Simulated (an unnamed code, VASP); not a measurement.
# Cross-check of SnO2 between VASP and the unnamed code, part 2 of 2

Aim: how closely do two programs agree when they are given the same cell, functional and k mesh? The cell is taken from a series of runs on this material, whose earlier steps may have relaxed, scaled, displaced or heated it; both programs get it as it stands.

VASP 6.6.1 and the unnamed code.

So far: Set-up; the unnamed code: G0W0 gap, PBE.

### Step 3. VASP: G0W0 gap, PBE

Level of this step: G0W0 on PBE; plane waves and PAW (Sn_d_GW, O_GW) (VASP).

The same cell, functional and mesh now go to VASP, with its own data sets.

Lines of VASP's logs that name or quote its potential files are left out.

The run reads the wave functions of an earlier VASP run, which isn't shown here.

INCAR reads:

```
SYSTEM = SnO2
PREC = Accurate
ENCUT = 440
ISMEAR = 0
SIGMA = 0.01
LREAL = .FALSE.
GGA = PE
NBANDS = 512
ALGO = EVGW0
NELMGW = 1
ENCUTGW = 200
NOMEGA = 64
PRECFOCK = Fast
NBANDSGW = 40
LWAVE = .FALSE.
LCHARG = .FALSE.
```

POSCAR reads:

```
SnO2
1.0
    4.7880040000      0.0000000000      0.0000000000
    0.0000000000      4.8665820000      0.0000000000
    0.0000000000      0.0000000000      3.2408980000
Sn O
2 4
Direct
    0.5000000000      0.5000000000      0.5000000000
    0.0000000000      0.0000000000      0.0000000000
    0.2918550000      0.3210420000      0.0000000000
    0.7918550000      0.1789580000      0.5000000000
    0.2081450000      0.8210420000      0.5000000000
    0.7081450000      0.6789580000      0.0000000000
```

KPOINTS reads:

```
Automatic mesh
0
Gamma
4 4 4
0 0 0
```

Potentials, in the order of the species: Sn_d_GW and O_GW (PBE family, release 64).

Run with:

```console
$ mpirun -np 8 vasp_std
```

Numbers of over 12 decimals in the logs are rounded to 6 here.

What it wrote:

```text
[banner, memory and clock lines left out]
running    8 mpi-ranks, on    1 nodes
 distrk:  each k-point on    8 cores,    1 groups
 distr:  one band on    1 cores,    8 groups

 POSCAR found type information on POSCAR SnO
 POSCAR found :  2 types and       6 ions
|                                                                             |
|           W    W    AA    RRRRR   N    N  II  N    N   GGGG   !!!           |
|           W    W   A  A   R    R  NN   N  II  NN   N  G    G  !!!           |
|           W    W  A    A  R    R  N N  N  II  N N  N  G       !!!           |
|           W WW W  AAAAAA  RRRRR   N  N N  II  N  N N  G  GGG   !            |
|           WW  WW  A    A  R   R   N   NN  II  N   NN  G    G                |
|           W    W  A    A  R    R  N    N  II  N    N   GGGG   !!!           |
|                                                                             |
|     For optimal performance we recommend to set                             |
|       NCORE = 2 up to number-of-cores-per-socket                            |
|     NCORE specifies how many cores store one orbital (NPAR=cpu/NCORE).      |
|     This setting can greatly improve the performance of VASP for DFT.       |
|     The default, NCORE=1 might be grossly inefficient on modern             |
|     multi-core architectures or massively parallel machines. Do your        |
|     Unfortunately you need to use the default for GW and RPA                |
|     calculations (for HF NCORE is supported but not extensively tested      |
|     yet).                                                                   |
|                                                                             |

|                                                                             |
|           W    W    AA    RRRRR   N    N  II  N    N   GGGG   !!!           |
|           W    W   A  A   R    R  NN   N  II  NN   N  G    G  !!!           |
|           W    W  A    A  R    R  N N  N  II  N N  N  G       !!!           |
|           W WW W  AAAAAA  RRRRR   N  N N  II  N  N N  G  GGG   !            |
|           WW  WW  A    A  R   R   N   NN  II  N   NN  G    G                |
|           W    W  A    A  R    R  N    N  II  N    N   GGGG   !!!           |
|                                                                             |
|     The default for ENCUTGWSOFT is different in this version of VASP.       |
|     please manually set ENCUTGWSOFT =200 in the INCAR file.                 |
|                                                                             |

 LDA part: xc-table for (Slater+PW92), standard interpolation
 found WAVECAR, reading the header
 POSCAR, INCAR and KPOINTS ok, starting setup
 FFT: planning ... GRIDC
 FFT: planning ... GRID_SOFT
 FFT: planning ... GRID
 reading WAVECAR
 the WAVECAR file was read successfully
 initial charge from wavefunction

 The Fermi energy was updated, please check that it is located mid-gap
 values below the HOMO (VB) or above the LUMO (CB) will cause erroneous energies
 E-fermi :   4.1256

 calculate exact exchange contribution
 the WAVEDER file was read successfully
energies w=
    0.000    0.000    0.348    0.000    0.696    0.000    1.041    0.000
    1.385    0.000    1.725    0.000    2.062    0.000    2.395    0.000
    2.724    0.000    3.048    0.000    3.367    0.000    3.682    0.000
    3.993    0.000    4.299    0.000    4.602    0.000    4.901    0.000
    5.197    0.000    5.491    0.000    5.782    0.000    6.072    0.000
    6.361    0.000    6.650    0.000    6.939    0.000    7.229    0.000
    7.522    0.000    7.816    0.000    8.114    0.000    8.417    0.000
    8.725    0.000    9.040    0.000    9.362    0.000    9.693    0.000
   10.034    0.000   10.388    0.000   10.754    0.000   11.136    0.000
   11.537    0.000   11.957    0.000   12.400    0.000   12.871    0.000
   13.371    0.000   13.907    0.000   14.483    0.000   15.106    0.000
   15.784    0.000   16.525    0.000   17.343    0.000   18.249    0.000
   19.263    0.000   20.406    0.000   21.707    0.000   23.203    0.000
   24.943    0.000   26.996    0.000   29.455    0.000   32.452    0.000
   36.187    0.000   40.967    0.000   47.300    0.000   56.074    0.000
   69.016    0.000   89.976    0.000  129.636    0.000  232.781    0.000
 responsefunction array rank=     496
 LDA part: xc-table for (Slater+PW92), standard interpolation

 allocating   8 responsefunctions rank=   496
 shmem allocating  64 responsefunctions rank=   496
 response function shared by NCSHMEM nodes    1
 Doing            8  frequencies on each core in blocks of           64
NQ=   1    0.0000    0.0000    0.0000,
|.........|.........|.........|.........|.........|.........|.........|.........
 performed       2723000 updates of chi_q(r,r)
 total number of BLAS operations       5338.27 Gflops
NQ=   2    0.2500    0.0000    0.0000,
|.........|.........|.........|.........|.........|.........|.........|.........
 performed       6224000 updates of chi_q(r,r)
 total number of BLAS operations      11873.29 Gflops
NQ=   3    0.5000    0.0000    0.0000,
|.........|.........|.........|.........|.........|.........|.........|.........
 performed       8947000 updates of chi_q(r,r)
 total number of BLAS operations      17233.14 Gflops
NQ=   4    0.0000    0.2500    0.0000,
|.........|.........|.........|.........|.........|.........|.........|.........
 performed      12448000 updates of chi_q(r,r)
 total number of BLAS operations      23986.44 Gflops
NQ=   5    0.2500    0.2500    0.0000,
|.........|.........|.........|.........|.........|.........|.........|.........
 performed      16195000 updates of chi_q(r,r)
 total number of BLAS operations      31272.71 Gflops
NQ=   6    0.5000    0.2500    0.0000,
|.........|.........|.........|.........|.........|.........|.........|.........
 performed      19696000 updates of chi_q(r,r)
 total number of BLAS operations      37780.70 Gflops
NQ=   7    0.0000    0.5000    0.0000,
|.........|.........|.........|.........|.........|.........|.........|.........
 performed      22419000 updates of chi_q(r,r)
 total number of BLAS operations      42969.05 Gflops
NQ=   8    0.2500    0.5000    0.0000,
|.........|.........|.........|.........|.........|.........|.........|.........
 performed      25920000 updates of chi_q(r,r)
 total number of BLAS operations      49531.16 Gflops
NQ=   9    0.5000    0.5000    0.0000,
|.........|.........|.........|.........|.........|.........|.........|.........
 performed      28643000 updates of chi_q(r,r)
 total number of BLAS operations      54302.95 Gflops
NQ=  10    0.0000    0.0000    0.2500,
|.........|.........|.........|.........|.........|.........|.........|.........
 performed      32144000 updates of chi_q(r,r)
 total number of BLAS operations      60730.18 Gflops
NQ=  11    0.2500    0.0000    0.2500,
|.........|.........|.........|.........|.........|.........|.........|.........
 performed      36055000 updates of chi_q(r,r)
 total number of BLAS operations      68090.21 Gflops
NQ=  12    0.5000    0.0000    0.2500,
|.........|.........|.........|.........|.........|.........|.........|.........
 performed      39556000 updates of chi_q(r,r)
 total number of BLAS operations      74544.30 Gflops
NQ=  13    0.0000    0.2500    0.2500,
|.........|.........|.........|.........|.........|.........|.........|.........
 performed      43631000 updates of chi_q(r,r)
 total number of BLAS operations      82307.81 Gflops
NQ=  14    0.2500    0.2500    0.2500,
|.........|.........|.........|.........|.........|.........|.........|.........
 performed      47869000 updates of chi_q(r,r)
 total number of BLAS operations      90186.10 Gflops
NQ=  15    0.5000    0.2500    0.2500,
|.........|.........|.........|.........|.........|.........|.........|.........
 performed      51944000 updates of chi_q(r,r)
 total number of BLAS operations      97759.88 Gflops
NQ=  16    0.0000    0.5000    0.2500,
|.........|.........|.........|.........|.........|.........|.........|.........
 performed      55445000 updates of chi_q(r,r)
 total number of BLAS operations     104321.99 Gflops
NQ=  17    0.2500    0.5000    0.2500,
|.........|.........|.........|.........|.........|.........|.........|.........
 performed      59356000 updates of chi_q(r,r)
 total number of BLAS operations     111531.05 Gflops
NQ=  18    0.5000    0.5000    0.2500,
|.........|.........|.........|.........|.........|.........|.........|.........
 performed      62857000 updates of chi_q(r,r)
 total number of BLAS operations     117771.80 Gflops
NQ=  19    0.0000    0.0000    0.5000,
|.........|.........|.........|.........|.........|.........|.........|.........
 performed      65580000 updates of chi_q(r,r)
 total number of BLAS operations     122960.15 Gflops
NQ=  20    0.2500    0.0000    0.5000,
|.........|.........|.........|.........|.........|.........|.........|.........
 performed      69081000 updates of chi_q(r,r)
 total number of BLAS operations     129468.14 Gflops
NQ=  21    0.5000    0.0000    0.5000,
|.........|.........|.........|.........|.........|.........|.........|.........
 performed      71804000 updates of chi_q(r,r)
 total number of BLAS operations     134656.49 Gflops
NQ=  22    0.0000    0.2500    0.5000,
|.........|.........|.........|.........|.........|.........|.........|.........
 performed      75305000 updates of chi_q(r,r)
 total number of BLAS operations     141164.48 Gflops
NQ=  23    0.2500    0.2500    0.5000,
|.........|.........|.........|.........|.........|.........|.........|.........
 performed      79052000 updates of chi_q(r,r)
 total number of BLAS operations     148421.22 Gflops
NQ=  24    0.5000    0.2500    0.5000,
|.........|.........|.........|.........|.........|.........|.........|.........
 performed      82553000 updates of chi_q(r,r)
 total number of BLAS operations     154983.33 Gflops
NQ=  25    0.0000    0.5000    0.5000,
|.........|.........|.........|.........|.........|.........|.........|.........
 performed      85276000 updates of chi_q(r,r)
 total number of BLAS operations     160257.09 Gflops
NQ=  26    0.2500    0.5000    0.5000,
|.........|.........|.........|.........|.........|.........|.........|.........
 performed      88777000 updates of chi_q(r,r)
 total number of BLAS operations     167148.62 Gflops
NQ=  27    0.5000    0.5000    0.5000,
|.........|.........|.........|.........|.........|.........|.........|.........
 performed      91500000 updates of chi_q(r,r)
 total number of BLAS operations     172002.33 Gflops
 resolving degeneracies of screened two electron integrals

 calculate QP shifts <psi_nk| G(iteration)W_0 |psi_nk>: iteration 1
 entering main loop
```

From OUTCAR (step 3):

```text
ion  position               nearest neighbor table
   1  0.500  0.500  0.500-   3 2.09   6 2.09   3 2.09   6 2.09   5 2.10   4 2.10
   2  0.000  0.000  0.000-   4 2.09   5 2.09   4 2.09   5 2.09   3 2.10   6 2.10
   3  0.292  0.321  0.000-   1 2.09   1 2.09   2 2.10
   4  0.792  0.179  0.500-   2 2.09   2 2.09   1 2.10
   5  0.208  0.821  0.500-   2 2.09   2 2.09   1 2.10
   6  0.708  0.679  0.000-   1 2.09   1 2.09   2 2.10

  LATTYP: Found a simple orthorhombic cell.
 ALAT       =     3.2408980000
 B/A-ratio  =     1.4773695439
 C/A-ratio  =     1.5016152930

 Subroutine GETGRP returns: Found  8 space group operations
 (whereof  4 operations were pure point group operations)

The static configuration has the point symmetry C_2h.
 The point group associated with its full space group is D_2h.

 Found     27 irreducible k-points:

   k-points           NKPTS =     27   k-points in BZ     NKDIM =     64   number of bands    NBANDS=    512

   dimension x,y,z NGX =    36 NGY =   36 NGZ =   24
   dimension x,y,z NGXF=    72 NGYF=   72 NGZF=   48

   ENCUT  =  440.0 eV  32.34 Ry    5.69 a.u.   8.19  8.32  5.54*2*pi/ulx,y,z

   NELECT =      52.0000    total number of electrons

  energy-cutoff  :      440.00
  volume of cell :       75.52
      direct lattice vectors                 reciprocal lattice vectors
     4.788004000  0.000000000  0.000000000     0.208855298  0.000000000  0.000000000
     0.000000000  4.866582000  0.000000000     0.000000000  0.205483027  0.000000000
     0.000000000  0.000000000  3.240898000     0.000000000  0.000000000  0.308556456

 k-points in reciprocal lattice and weights: Automatic mesh
   0.00000000  0.00000000  0.00000000       0.016
   0.25000000  0.00000000  0.00000000       0.031
   0.50000000  0.00000000  0.00000000       0.016
   0.00000000  0.25000000  0.00000000       0.031
   0.25000000  0.25000000  0.00000000       0.062
   0.50000000  0.25000000  0.00000000       0.031
   0.00000000  0.50000000  0.00000000       0.016
   0.25000000  0.50000000  0.00000000       0.031
   0.50000000  0.50000000  0.00000000       0.016
[...]
0.25000000  0.50000000  0.50000000       0.031
   0.50000000  0.50000000  0.50000000       0.016

 E-fermi :   4.1256

 QP shifts <psi_nk| G(iteration)W_0 |psi_nk>: iteration 1
 for sc-GW calculations column KS-energies equals QP-energies in previous step
 and V_xc(KS)=  KS-energies - (<T + V_ion + V_H > + <T+V_H+V_ion>^1  + <V_x>^1)
 k-point   1 :       0.0000    0.0000    0.0000
  band No.  KS-energies  QP-energies   sigma(KS)   V_xc(KS)     V^pw_x(r,r')   Z            occupation Imag(sigma)
    ...
     23       2.5910       1.8366     -20.5915     -19.5590     -24.4957       0.7306       2.0000       0.0564
     24       3.1149       2.3202     -20.6214     -19.5179     -25.1465       0.7201       2.0000       0.0603
     25       3.1201       2.3335     -20.6777     -19.5857     -25.1653       0.7203       2.0000       0.0591
     26       3.7373       2.9320     -20.5952     -19.4868     -25.0516       0.7266       2.0000       0.0603
     27       4.5139       4.9511     -14.6721     -15.2240     -11.9158       0.7923       0.0000      -0.0365
     28       9.4532      10.3011     -13.8163     -14.9178      -9.2598       0.7697       0.0000      -0.0586
     29       9.8062      10.2820     -10.6268     -11.2182      -6.1813       0.8045       0.0000      -0.0797
     30       9.9617      10.4561     -10.7080     -11.3248      -6.2118       0.8017       0.0000      -0.0811
    ...

 k-point   2 :       0.2500    0.0000    0.0000
  band No.  KS-energies  QP-energies   sigma(KS)   V_xc(KS)     V^pw_x(r,r')   Z            occupation Imag(sigma)
    ...
     23       2.5957       1.8574     -20.6070     -19.5966     -24.4972       0.7308       2.0000       0.0553
     24       2.5996       1.8517     -20.5991     -19.5755     -24.4994       0.7307       2.0000       0.0559
     25       3.1572       2.3479     -20.6236     -19.4989     -25.1997       0.7197       2.0000       0.0618
     26       3.6246       2.7650     -20.8098     -19.6147     -25.6272       0.7192       2.0000       0.0620
     27       5.7739       6.3482     -15.6702     -16.4039     -12.8524       0.7827       0.0000      -0.0386
     28       8.9006       9.7355     -14.4167     -15.5007     -10.1677       0.7702       0.0000      -0.0600
     29      10.0401      10.5095     -10.4950     -11.0793      -6.0435       0.8033       0.0000      -0.0810
     30      10.2098      10.7452     -10.8637     -11.5356      -6.3296       0.7969       0.0000      -0.0764
    ...

 k-point   3 :       0.5000    0.0000    0.0000
  band No.  KS-energies  QP-energies   sigma(KS)   V_xc(KS)     V^pw_x(r,r')   Z            occupation Imag(sigma)
    ...
     23       2.6126       1.8770     -20.6126     -19.6060     -24.5032       0.7308       2.0000       0.0552
     24       2.6126       1.8770     -20.6126     -19.6060     -24.5032       0.7308       2.0000       0.0552
     25       3.3048       2.4546     -20.5614     -19.3778     -25.2590       0.7184       2.0000       0.0633
     26       3.3048       2.4546     -20.5614     -19.3778     -25.2590       0.7184       2.0000       0.0633
     27       7.5752       8.3702     -15.4925     -16.5149     -11.8672       0.7776       0.0000      -0.0529
     28       7.5752       8.3702     -15.4925     -16.5149     -11.8672       0.7776       0.0000      -0.0529
     29      10.3925      10.9098     -10.7880     -11.4360      -6.3393       0.7982       0.0000      -0.0787
     30      10.3925      10.9098     -10.7880     -11.4360      -6.3393       0.7982       0.0000      -0.0787
    ...

 k-point   4 :       0.0000    0.2500    0.0000
  band No.  KS-energies  QP-energies   sigma(KS)   V_xc(KS)     V^pw_x(r,r')   Z            occupation Imag(sigma)
    ...
     23       2.5780       1.8274     -20.5920     -19.5650     -24.4942       0.7309       2.0000       0.0562
     24       2.6333       1.8989     -20.6435     -19.6399     -24.5299       0.7317       2.0000       0.0552
     25       3.1435       2.3450     -20.6812     -19.5725     -25.2041       0.7202       2.0000       0.0607
     26       3.4363       2.5549     -20.4729     -19.2474     -25.2357       0.7192       2.0000       0.0632
     27       5.8578       6.4400     -15.7901     -16.5355     -12.9988       0.7812       0.0000      -0.0402
     28       9.0115       9.8701     -14.5816     -15.6990     -10.3130       0.7685       0.0000      -0.0613
     29      10.2704      10.7848     -10.9072     -11.5515      -6.4600       0.7986       0.0000      -0.0805
     30      10.3862      10.9295     -10.8356     -11.5174      -6.2197       0.7968       0.0000      -0.0781
    ...

[... 4 further parts left out ...]
```

### Step 4. Differences

Known differences besides the potentials themselves: fixed occupations in the unnamed code, narrow Gaussian smearing in VASP; the cutoff is 420 eV in the unnamed code and 440 eV in VASP; VASP leaves aspherical gradient terms in its spheres out (LASPH is not set), the unnamed code keeps them; the unnamed code integrates over frequency by contour deformation, VASP on a grid of NOMEGA points; the unnamed code's G0W0 levels solve the quasiparticle equation, VASP's are linearised. Total energies have different zeros and are not compared.

Compared:

```csv
quantity,unnamed code,VASP,difference
G0W0 gap on the mesh (eV),1.99,2.02,-0.03
Kohn-Sham gap under it (eV),0.81,0.78,+0.03
```

### Step 5. Outcome

* difference in G0W0 gap on the mesh (G0W0 gap, PBE): -0.030 eV

What this shows: The difference in G0W0 gap on the mesh is -0.030 eV (G0W0 gap, PBE). Such differences can come from data sets, numerical settings and the points named under the comparisons, not from the functional's error against experiment.

[Lines on the potential files, build, host, timing and source positions are cut from VASP's logs without a mark.]

[Logs are printed without paths, hosts, clocks, repeated set-up lines and the standing remarks that a program may print on its own settings, such as how far it seeks lower states.]

[Hosts, paths, dates, database ids (printed as entryN), source tags and the programs' standing remarks are cut or masked in the printed files.]

[VASP runs that did not converge can be left out without a line of their own.]
